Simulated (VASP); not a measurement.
# KMnAs: what a Hubbard U does to the moments

Aim: follow the moments of KMnAs as U grows. The starting structure is a computed structure from the Materials Project. The reference starts from ferromagnetic moments.

Program: VASP 6.6.1. Level of theory: Kohn-Sham DFT with plane waves and PAW; PBEsol, PBEsol+U (Mn d 1 eV), PBEsol+U (Mn d 2 eV) and PBEsol+U (Mn d 4 eV). Results are calculated unless marked as measured.

### Step 1. Set-up

The structure is tetragonal, space group P4/nmm (No. 129). Conventional cell: a = 4.372 Å, b = 4.372 Å, c = 7.975 Å, α = 90.00°, β = 90.00°, γ = 90.00°. Nearest to As lie 4 Mn at 2.58 Å and 6 K at 3.40 to 4.13 Å and 4 As at 4.12 Å. Nearest to Mn lie 4 As at 2.58 Å and 4 Mn at 3.09 Å and 4 K at 3.53 Å. K has 6 As at 3.40 to 4.13 Å and 4 Mn at 3.53 Å and 4 K at 3.94 Å nearest. Farther neighbours are not listed.

Structure file:

```cif
data_structure
_symmetry_space_group_name_H-M 'P 1'
_symmetry_Int_Tables_number 1
_cell_length_a 4.3719
_cell_length_b 4.3719
_cell_length_c 7.9746
_cell_angle_alpha 90.000
_cell_angle_beta 90.000
_cell_angle_gamma 90.000
_cell_volume 152.42
loop_
_atom_site_label
_atom_site_type_symbol
_atom_site_fract_x
_atom_site_fract_y
_atom_site_fract_z
_atom_site_occupancy
As1 As 0.00000 0.50000 0.82927 1
As2 As 0.50000 0.00000 0.17073 1
Mn3 Mn 0.00000 0.00000 0.00000 1
Mn4 Mn 0.50000 0.50000 0.00000 1
K5 K 0.00000 0.50000 0.34714 1
K6 K 0.50000 0.00000 0.65286 1
```

### Step 2. Run with PBEsol

PBEsol restores the gradient expansion of exchange and is tuned for the cells of solids.

File INCAR:

```
SYSTEM = KMnAs
PREC = Accurate
ENCUT = 400
EDIFF = 1E-07
NELM = 200
ISMEAR = 1
SIGMA = 0.15
LREAL = .FALSE.
ALGO = Normal
GGA = PS
NBANDS = 42
ISPIN = 2
MAGMOM = 0 0 4.8 4.8 0 0
LASPH = .TRUE.
LMAXMIX = 4
LORBIT = 11
LWAVE = .FALSE.
LCHARG = .FALSE.
KPAR = 8
```

File POSCAR:

```
KMnAs
1.0
    4.3718670000      0.0000000000      0.0000000000
    0.0000000000      4.3718670000      0.0000000000
    0.0000000000      0.0000000000      7.9746310000
As Mn K
2 2 2
Direct
    0.0000000000      0.5000000000      0.8292650000
    0.5000000000      0.0000000000      0.1707350000
    0.0000000000      0.0000000000      0.0000000000
    0.5000000000      0.5000000000      0.0000000000
    0.0000000000      0.5000000000      0.3471420000
    0.5000000000      0.0000000000      0.6528580000
```

File KPOINTS:

```
Automatic mesh
0
Gamma
8 8 4
0 0 0
```

Potentials, in the order of the species: As, Mn_pv and K_sv (PBE family, release 64).

Run with:

```
$ mpirun -np 8 vasp_std
```

The program printed:

```text
[banner, memory and clock lines left out]
running    8 mpi-ranks, on    1 nodes
 distrk:  each k-point on    1 cores,    8 groups
 distr:  one band on    1 cores,    1 groups

 POSCAR found type information on POSCAR AsMnK
 POSCAR found :  3 types and       6 ions
|                                                                             |
|           W    W    AA    RRRRR   N    N  II  N    N   GGGG   !!!           |
|           W    W   A  A   R    R  NN   N  II  NN   N  G    G  !!!           |
|           W    W  A    A  R    R  N N  N  II  N N  N  G       !!!           |
|           W WW W  AAAAAA  RRRRR   N  N N  II  N  N N  G  GGG   !            |
|           WW  WW  A    A  R   R   N   NN  II  N   NN  G    G                |
|           W    W  A    A  R    R  N    N  II  N    N   GGGG   !!!           |
|                                                                             |
|     For optimal performance we recommend to set                             |
|       NCORE = 2 up to number-of-cores-per-socket                            |
|     NCORE specifies how many cores store one orbital (NPAR=cpu/NCORE).      |
|     This setting can greatly improve the performance of VASP for DFT.       |
|     The default, NCORE=1 might be grossly inefficient on modern             |
|     multi-core architectures or massively parallel machines. Do your        |
|     Unfortunately you need to use the default for GW and RPA                |
|     calculations (for HF NCORE is supported but not extensively tested      |
|     yet).                                                                   |
|                                                                             |

|                                                                             |
|               ----> ADVICE to this user running VASP <----                  |
|                                                                             |
|     You enforced a specific xc type in the INCAR file but a different       |
|     [... a line on the potential file left out ...]
|     I HOPE YOU KNOW WHAT YOU ARE DOING!                                     |
|                                                                             |

 LDA part: xc-table for (Slater+PW92), standard interpolation
 POSCAR, INCAR and KPOINTS ok, starting setup
 FFT: planning ... GRIDC
 FFT: planning ... GRID_SOFT
 FFT: planning ... GRID
 WAVECAR not read
 entering main loop
       N       E                     dE             d eps       ncg     rms          rms(c)
DAV:   1     0.428236031051E+03    0.42824E+03   -0.23856E+04  8424   0.102E+03
DAV:   2    -0.528394355978E+01   -0.43352E+03   -0.41417E+03  7878   0.333E+02
DAV:   3    -0.347295402896E+02   -0.29446E+02   -0.29026E+02 10788   0.864E+01
DAV:   4    -0.356771034655E+02   -0.94756E+00   -0.93743E+00 10624   0.117E+01
DAV:   5    -0.357109908095E+02   -0.33887E-01   -0.33877E-01 10920   0.178E+00    0.163E+01
DAV:   6    -0.344147952371E+02    0.12962E+01   -0.17870E+01  8522   0.326E+01    0.158E+01
DAV:   7    -0.328746348892E+02    0.15402E+01   -0.80907E+00  8804   0.233E+01    0.690E+00
DAV:   8    -0.329227724286E+02   -0.48138E-01   -0.72774E-01  9196   0.430E+00    0.387E+00
DAV:   9    -0.328976930857E+02    0.25079E-01   -0.39426E-01  9118   0.329E+00    0.180E+00
DAV:  10    -0.329032613690E+02   -0.55683E-02   -0.73834E-02 10540   0.155E+00    0.712E-01
DAV:  11    -0.329048486963E+02   -0.15873E-02   -0.33818E-02  8974   0.913E-01    0.324E-01
DAV:  12    -0.329049738304E+02   -0.12513E-03   -0.43224E-03  9332   0.399E-01    0.114E-01
DAV:  13    -0.329049860221E+02   -0.12192E-04   -0.42433E-04  9826   0.914E-02    0.667E-02
DAV:  14    -0.329050432552E+02   -0.57233E-04   -0.11121E-04  9726   0.466E-02    0.184E-02
DAV:  15    -0.329050453827E+02   -0.21274E-05   -0.67336E-06  9298   0.154E-02    0.652E-03
DAV:  16    -0.329050467808E+02   -0.13981E-05   -0.89584E-07  8308   0.529E-03    0.381E-03
DAV:  17    -0.329050471807E+02   -0.39983E-06   -0.10325E-06  7652   0.430E-03    0.130E-03
DAV:  18    -0.329050472284E+02   -0.47698E-07   -0.10879E-07  7018   0.174E-03
   1 F= -.32905047E+02 E0= -.32905423E+02  d E =0.112695E-02  mag=     8.1082
```

Run time: 67 s. Hardware: 8 MPI ranks of Intel Xeon Platinum 8375C at 2.90GHz (Ice Lake), shared host; peak memory 3.5 GiB.

Lines that name or quote the potential files are left out of all logs, and their timing lines are given in words.

Parts of OUTCAR (step 2):

```text
ion  position               nearest neighbor table
   1  0.000  0.500  0.829-   3 2.58   4 2.58   3 2.58   4 2.58
   2  0.500  0.000  0.171-   3 2.58   4 2.58   4 2.58   3 2.58
   3  0.000  0.000  0.000-   1 2.58   2 2.58   1 2.58   2 2.58   4 3.09   4 3.09   4 3.09   4 3.09

  LATTYP: Found a simple tetragonal cell.
 ALAT       =     4.3718670000
 C/A-ratio  =     1.8240790491

 Subroutine GETGRP returns: Found 16 space group operations
 (whereof  8 operations were pure point group operations)

The static configuration has the point symmetry D_2d.
 The point group associated with its full space group is D_4h.

 Found     45 irreducible k-points:

   k-points           NKPTS =     45   k-points in BZ     NKDIM =     45   number of bands    NBANDS=     42

   dimension x,y,z NGX =    30 NGY =   30 NGZ =   54
   dimension x,y,z NGXF=    60 NGYF=   60 NGZF=  108

   ENCUT  =  400.0 eV  29.40 Ry    5.42 a.u.   7.13  7.13 13.00*2*pi/ulx,y,z

   NELECT =      54.0000    total number of electrons

 k-points in reciprocal lattice and weights: Automatic mesh
   0.00000000  0.00000000  0.00000000       0.004
   0.12500000  0.00000000  0.00000000       0.016
   0.25000000  0.00000000  0.00000000       0.016
   0.37500000  0.00000000  0.00000000       0.016
   0.50000000  0.00000000  0.00000000       0.008
   0.12500000  0.12500000  0.00000000       0.016
   0.25000000  0.12500000  0.00000000       0.031
   0.37500000  0.12500000  0.00000000       0.031
   0.50000000  0.12500000  0.00000000       0.016
[...]
0.50000000  0.37500000  0.50000000       0.016
   0.50000000  0.50000000  0.50000000       0.004

 average (electrostatic) potential at core
       1 -50.7143       2 -50.7143       3 -71.2003       4 -71.2003       5 -34.8746
       6 -34.8746

 E-fermi :   3.2994

 spin component 1
 k-point     1 :       0.0000    0.0000    0.0000
  band No.  band energies     occupation
    ...
     25       1.3653      1.00000
     26       1.4502      1.00000
     27       1.8918      1.00000
     28       1.8918      1.00000
     29       2.0396      1.00000
     30       3.5190     -0.02923
     31       3.5878     -0.01018
     32       4.4175     -0.00000
     33       4.4175     -0.00000
     34       5.0706     -0.00000
    ...

 k-point     2 :       0.1250    0.0000    0.0000
  band No.  band energies     occupation
    ...
     26       1.3909      1.00000
     27       1.5593      1.00000
     28       1.6261      1.00000
     29       2.3609      1.00000
     30       3.2297      0.84993
     31       3.6099     -0.00634
     32       4.3489     -0.00000
     33       4.5049     -0.00000
     34       5.3259     -0.00000
     35       6.0169     -0.00000
    ...

 k-point     3 :       0.2500    0.0000    0.0000
  band No.  band energies     occupation
    ...
     26       1.2175      1.00000
     27       1.3291      1.00000
     28       1.3405      1.00000
     29       2.7646      1.00000
     30       2.7807      1.00001
     31       3.5477     -0.02053
     32       4.1628     -0.00000
     33       4.9243     -0.00000
     34       5.6911     -0.00000
     35       5.8108     -0.00000
    ...

 k-point     4 :       0.3750    0.0000    0.0000
  band No.  band energies     occupation
    ...
     27       1.0683      1.00000
     28       1.2176      1.00000
     29       2.5851      1.00000
     30       3.1982      0.95070
     31       3.1990      0.94871
     32       3.8973     -0.00000
     33       5.5638     -0.00000
     34       5.6411     -0.00000
     35       6.1392     -0.00000
     36       6.2153     -0.00000
    ...

 k-point     5 :       0.5000    0.0000    0.0000
  band No.  band energies     occupation
    ...
     26       0.8008      1.00000
     27       1.0642      1.00000
     28       1.0642      1.00000
     29       2.7735      1.00000
     30       2.7735      1.00000
     31       3.5748     -0.01309
     32       3.5748     -0.01309
     33       5.8041     -0.00000
     34       5.8041     -0.00000
     35       6.2670     -0.00000
    ...

 k-point     6 :       0.1250    0.1250    0.0000
  band No.  band energies     occupation
    ...
     26       1.3518      1.00000
     27       1.3644      1.00000
     28       1.5955      1.00000
     29       2.2888      1.00000
     30       3.1683      1.00670
     31       3.5960     -0.00860
     32       3.7919     -0.00002
     33       4.8951     -0.00000
     34       5.6139     -0.00000
     35       6.3477      0.00000
    ...

  Total       -2.6862675     -2.6862675     -2.0231672      0.0000000      0.0000000      0.0000000
  in kB      -28.2367927    -28.2367927    -21.2665915      0.0000000      0.0000000      0.0000000
  external PRESSURE =     -25.9133923 kB  Pullay stress =       0.0000000 kB

  energy-cutoff  :      400.00
  volume of cell :      152.42
      direct lattice vectors                 reciprocal lattice vectors
     4.371867000  0.000000000  0.000000000     0.228735229  0.000000000  0.000000000
     0.000000000  4.371867000  0.000000000     0.000000000  0.228735229  0.000000000
     0.000000000  0.000000000  7.974631000     0.000000000  0.000000000  0.125397652

 POSITION                                       TOTAL-FORCE (eV/Angst)
 -----------------------------------------------------------------------------------
      0.00000      2.18593      6.61308         0.000000      0.000000      0.345003
      2.18593      0.00000      1.36155         0.000000      0.000000     -0.345003
      0.00000      0.00000      0.00000         0.000000     -0.000000      0.000000
      2.18593      2.18593      0.00000        -0.000000      0.000000      0.000000
      0.00000      2.18593      2.76833         0.000000      0.000000     -0.113765
      2.18593      0.00000      5.20630         0.000000      0.000000      0.113765
 -----------------------------------------------------------------------------------
    total drift:                                0.000000      0.000000     -0.000000

  FREE ENERGIE OF THE ION-ELECTRON SYSTEM (eV)
  ---------------------------------------------------
  free  energy   TOTEN  =       -32.9050472284 eV

  energy  without entropy=      -32.9061741830  energy(sigma->0) =      -32.90542288

 total charge
# of ion       s       p       d       tot
------------------------------------------
    1        1.212   1.548   0.029   2.790
    2        1.212   1.548   0.029   2.790
    3        0.277   6.215   4.988  11.480
    4        0.277   6.215   4.988  11.480
    5        1.969   5.557   0.039   7.565
    6        1.969   5.557   0.039   7.565
--------------------------------------------------
tot          6.916  26.642  10.111  43.668

 magnetization (x)
# of ion       s       p       d       tot
------------------------------------------
    1        0.005  -0.069   0.010  -0.054
    2        0.005  -0.069   0.010  -0.054
    3        0.037   0.039   3.606   3.682
    4        0.037   0.039   3.606   3.682
    5        0.004   0.006   0.009   0.019
    6        0.004   0.006   0.009   0.019
--------------------------------------------------
tot          0.093  -0.049   7.248   7.292

[... 6 further parts left out ...]
```

The PAW data sets were made with PBE, which is usual practice but a small mismatch for other functionals. At this level the cell is under a tension of 2.6 GPa, so at these settings it is away from equilibrium.

PBEsol: the moments inside the Mn spheres have a mean size of 3.68 μB, and the cell carries 8.11 μB, with no gap.

### Step 3. Run with PBEsol+U (Mn d 1 eV)

The U is chosen by hand, not computed for this crystal, and pushes the named shell towards whole occupations. Against step 2 the input has LDAU = .TRUE., LDAUTYPE = 2, LDAUL = -1 2 -1, LDAUU = 0 1 0, LDAUJ = 0 0 0 and LDAUPRINT = 1.

INCAR: that of step 2 with these lines changed.

```diff
@@ -13,2 +13,8 @@
 MAGMOM = 0 0 4.8 4.8 0 0
+LDAU = .TRUE.
+LDAUTYPE = 2
+LDAUL = -1 2 -1
+LDAUU = 0 1 0
+LDAUJ = 0 0 0
+LDAUPRINT = 1
 LASPH = .TRUE.
```

POSCAR is that of step 2.

KPOINTS is that of step 2.

Run with:

```
$ mpirun -np 8 vasp_std
```

The program printed:

```text
[banner, memory and clock lines left out]
running    8 mpi-ranks, on    1 nodes
[...]
[... a notice as in an earlier step ...]

 [... a notice as in an earlier step ...]

 LDA part: xc-table for (Slater+PW92), standard interpolation
 POSCAR, INCAR and KPOINTS ok, starting setup
[...]
entering main loop
       N       E                     dE             d eps       ncg     rms          rms(c)
DAV:   1     0.430214805991E+03    0.43021E+03   -0.23865E+04  8416   0.102E+03
DAV:   2    -0.388413014955E+01   -0.43410E+03   -0.41473E+03  7884   0.333E+02
DAV:   3    -0.333241674884E+02   -0.29440E+02   -0.29025E+02 10830   0.864E+01
DAV:   4    -0.342594508794E+02   -0.93528E+00   -0.92577E+00 10664   0.117E+01
[...]
DAV:  16    -0.318435635754E+02   -0.13487E-05   -0.19603E-06  8746   0.571E-03    0.350E-03
DAV:  17    -0.318435638329E+02   -0.25754E-06   -0.72438E-07  7374   0.412E-03    0.157E-03
DAV:  18    -0.318435638265E+02    0.64310E-08   -0.12235E-07  7060   0.152E-03
   1 F= -.31843564E+02 E0= -.31842497E+02  d E =-.320179E-02  mag=     8.9170
```

Elapsed: 84 s, on 8 MPI ranks; peak memory 3.5 GiB.

OUTCAR, selected parts (step 3):

```text
  Total       -0.4483278     -0.4483278     -0.5694707      0.0000000      0.0000000     -0.0000000
  in kB       -4.7126131     -4.7126131     -5.9860104      0.0000000      0.0000000     -0.0000000
  external PRESSURE =      -5.1370789 kB  Pullay stress =       0.0000000 kB

 POSITION                                       TOTAL-FORCE (eV/Angst)
 -----------------------------------------------------------------------------------
      0.00000      2.18593      6.61308         0.000000      0.000000     -0.220478
      2.18593      0.00000      1.36155         0.000000     -0.000000      0.220478
      0.00000      0.00000      0.00000         0.000000     -0.000000      0.000000
      2.18593      2.18593      0.00000        -0.000000      0.000000      0.000000
      0.00000      2.18593      2.76833        -0.000000     -0.000000     -0.092980
      2.18593      0.00000      5.20630         0.000000      0.000000      0.092980
 -----------------------------------------------------------------------------------
    total drift:                                0.000000      0.000000      0.000000

  FREE ENERGIE OF THE ION-ELECTRON SYSTEM (eV)
  ---------------------------------------------------
  free  energy   TOTEN  =       -31.8435638265 eV

  energy  without entropy=      -31.8403620332  energy(sigma->0) =      -31.84249656

 magnetization (x)
# of ion       s       p       d       tot
------------------------------------------
    1        0.006  -0.046   0.010  -0.030
    2        0.006  -0.046   0.010  -0.030
    3        0.040   0.048   3.911   4.000
    4        0.040   0.048   3.911   4.000
    5        0.004   0.007   0.010   0.020
    6        0.004   0.007   0.010   0.020
--------------------------------------------------
tot          0.100   0.017   7.863   7.980

[... 2 parts as in an earlier step ...]

[... 1 further part left out ...]
[key lines of the parts left out:]
E-fermi :   3.3953
```

PBEsol+U (Mn d 1 eV): the moments inside the Mn spheres have a mean size of 4.00 μB, and the cell carries 8.92 μB, with no gap.

### Step 4. Run with PBEsol+U (Mn d 2 eV)

Against step 2 the input has LDAU = .TRUE., LDAUTYPE = 2, LDAUL = -1 2 -1, LDAUU = 0 2 0, LDAUJ = 0 0 0 and LDAUPRINT = 1.

INCAR: that of step 3 with these lines changed.

```diff
@@ -16,3 +16,3 @@
 LDAUL = -1 2 -1
-LDAUU = 0 1 0
+LDAUU = 0 2 0
 LDAUJ = 0 0 0
```

POSCAR is that of step 3.

KPOINTS is that of step 3.

Run with:

```
$ mpirun -np 8 vasp_std
```

The program printed:

```text
[... set-up lines as in an earlier step ...]
 entering main loop
       N       E                     dE             d eps       ncg     rms          rms(c)
DAV:   1     0.431953521459E+03    0.43195E+03   -0.23877E+04  8416   0.102E+03
DAV:   2    -0.250615701836E+01   -0.43446E+03   -0.41508E+03  7878   0.333E+02
DAV:   3    -0.319639160749E+02   -0.29458E+02   -0.29040E+02 10830   0.865E+01
DAV:   4    -0.328895140342E+02   -0.92560E+00   -0.91753E+00 10664   0.117E+01
[...]
DAV:  17    -0.309846511725E+02   -0.18891E-06   -0.56671E-07  7344   0.328E-03    0.201E-03
DAV:  18    -0.309846513077E+02   -0.13515E-06   -0.16827E-07  7018   0.220E-03    0.109E-03
DAV:  19    -0.309846513486E+02   -0.40899E-07   -0.21049E-08  4842   0.714E-04
   1 F= -.30984651E+02 E0= -.30983010E+02  d E =-.492423E-02  mag=     9.6192
```

Run time: 95 s. Hardware: 8 MPI ranks; peak memory 3.5 GiB; 12 min of CPU time.

(Continued in part 2 of 2.)

[Lines on the potential files, build, host, timing and source positions are cut from VASP's logs without a mark.]

[Logs are printed without paths, hosts, clocks, repeated set-up lines and the standing remarks that a program may print on its own settings, such as how far it seeks lower states.]

[Hosts, paths, dates, database ids (printed as entryN), source tags and the programs' standing remarks are cut or masked in the printed files.]
